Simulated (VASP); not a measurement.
A run of VASP 6.6.1 is set up as follows.

The input INCAR:

```
ALGO = Normal
EDIFF = 1E-7
ENCUT = 520
GGA = PE
ISIF = 2
ISMEAR = -1
ISPIN = 2
LASPH = T
LCHARG = T
LELF = T
LMAXMIX = 6
LORBIT = 11
LREAL = F
LVHAR = T
LWAVE = F
MAGMOM = 1 0 0 1 1
NBANDS = 33
NELM = 120
PREC = Accurate
SIGMA = 0.05
```

Contents of KPOINTS:

```
k-points
0
Gamma
  9 9 9
```

The input POSCAR:

```
CeNi2As2
1.0
   -2.0071461965      2.0071461965      5.0463943770
    2.0071461965     -2.0071461965      5.0463943770
    2.0071461965      2.0071461965     -5.0463943770
Ce As Ni
1 2 2
Direct
    0.0000000000      0.0000000000      0.0000000000
    0.3665611600      0.3665611600      0.0000000000
    0.6334388400      0.6334388400      0.0000000000
    0.7500000000      0.2500000000      0.5000000000
    0.2500000000      0.7500000000      0.5000000000
```

Potentials or basis: VASP PAW PBE potentials, release 64 (Ce, As, Ni).

Launch:

```console
$ cat potpaw_PBE.64/Ce/POTCAR potpaw_PBE.64/As/POTCAR potpaw_PBE.64/Ni/POTCAR > POTCAR
$ mpirun -np 1 vasp_std > vasp.out
```

(1) What does it give for the site moments?

(2) What does it give for the largest force?

(3) Estimate the net moment.

Answers

(1) Ce +0.39; As +0.00; Ni +0.00 μB.

(2) 0.512 eV/Å.

(3) 0.44 μB per cell.

Caveat: the magnetic or orbital state may not be the lowest.

Timing: the PBE single point behind this (5 atoms in its input) took 19 min of wall time on one MPI rank of Intel Xeon 6975P-C (Granite Rapids). The host was shared with other jobs, which can slow a run.
